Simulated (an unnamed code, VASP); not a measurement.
## Two plane-wave programs on BaTaCuO5

The input INCAR:

```
SYSTEM = BaTaCuO5
ALGO     = Normal         ! electronic algorithm
EDIFF    = 1E-7           ! SCF threshold, eV
ENCUT    = 520            ! plane-wave cutoff, eV
GGA      = PE             ! functional
ISIF     = 2              ! what is computed and relaxed
ISMEAR   = -1             ! smearing method
LASPH    = .True.         ! aspherical terms in the spheres
LCHARG   = .False.        ! write CHGCAR
LREAL    = .False.        ! projectors in reciprocal space
LWAVE    = .False.        ! write WAVECAR
NBANDS   = 41             ! bands
NELM     = 80             ! most SCF steps
PREC     = Accurate       ! precision mode
SIGMA    = 0.05           ! smearing width, eV
```

File KPOINTS:

```
k-points
0
Gamma
  7 7 3
  0 0 0
```

Contents of POSCAR:

```
BaTaCuO5
1.0
    3.7797950694      0.0000000000      0.0000000000
    0.0000000000      3.7797950694      0.0000000000
    0.0000000000      0.0000000000      9.1112893665
Ta Ba Cu O
1 1 1 5
Direct
    0.0000000000      0.0000000000      0.7083950000
    0.5000000000      0.5000000000      0.0293030000
    0.0000000000      0.0000000000      0.2753060000
    0.0000000000      0.0000000000      0.9122970000
    0.0000000000      0.5000000000      0.2356750000
    0.5000000000      0.0000000000      0.2356750000
    0.0000000000      0.5000000000      0.6636100000
    0.5000000000      0.0000000000      0.6636100000
```

File input.yaml:

```yaml
crystal:
  lattice:
    - [3.7797950694, 0.0, 0.0]
    - [0.0, 3.7797950694, 0.0]
    - [0.0, 0.0, 9.1112893665]
  atoms:
    - { symbol: Ta, position: [0.0, 0.0, 0.708395] }
    - { symbol: Ba, position: [0.5, 0.5, 0.029303] }
    - { symbol: Cu, position: [0.0, 0.0, 0.275306] }
    - { symbol: O, position: [0.0, 0.0, 0.912297] }
    - { symbol: O, position: [0.0, 0.5, 0.235675] }
    - { symbol: O, position: [0.5, 0.0, 0.235675] }
    - { symbol: O, position: [0.0, 0.5, 0.66361] }
    - { symbol: O, position: [0.5, 0.0, 0.66361] }
hamiltonian:
  xc: pbe
  pseudopotentials: { kind: paw }
kpoints:
  mp_grid: { grid: [7, 7, 3] }
scf:
  occupations: { method: fermi_dirac, width: 0.05 }
output:
  forces: true
  stress: true
  eigenvalues: true
```

Change from the starting cell: volume scaled by 0.98.

Alike in both runs: task single point; functional PBE; k mesh 7 × 7 × 3; occupations fermi-dirac, width 0.05 eV; no spin polarisation.

|  | VASP | unnamed code |
| --- | --- | --- |
| version | VASP 6.6.1 | unnamed code |
| potentials or method | VASP PAW PBE potentials, release 64 (Ta_pv, Ba_sv, Cu, O) | unnamed-code PAW |
| plane-wave cutoff (eV) | 520 | 420 |
| valence electrons in the cell | 62 | 72 |

```tsv
	VASP	unnamed code	unnamed code less VASP
gap on the k mesh at the Fermi level (eV)	none	none	-
pressure (GPa)	2.4	1.2	-1.24
largest component of the traceless stress (GPa)	0.92	0.74	-0.181
rms of the force components (eV/Å)	0.073	0.069	-0.0043
```

Atom by atom the forces differ by 0.066 eV/Å (rms over components). A gap of «none» marks a metal or a gap that the smearing closes. The two sets of potentials don't hold the same shells in valence.

Caveats: the run has no spin polarisation; semilocal functionals often make such compounds metallic where correlation or magnetic order opens a gap, which also shifts bond lengths; the pressure holds a Pulay correction of +0.5 GPa for the finite cutoff (unnamed code). Spin-orbit coupling is left out, which matters for the levels of Ba, Ta.

How long it took:

|  | VASP | unnamed code |
| --- | --- | --- |
| wall time | not given | 4.1 s |
| run on | 1 core | 4 threads |
| processor | Intel Xeon Platinum 8488C (Sapphire Rapids) | Arm Neoverse V1 |
| launch command | `mpirun -np 1 vasp_std > vasp.out` | `dft run input.yaml --threads 4 --pin off --max-ram 10240MiB --backend cpu --events-out ev --progress --plain --runs-dir out` |

Each time is that of a single run on a host shared with other jobs, which can slow it. A run may also have computed things that aren't shown. The unnamed code was a development build. These times show the scale of the cost.
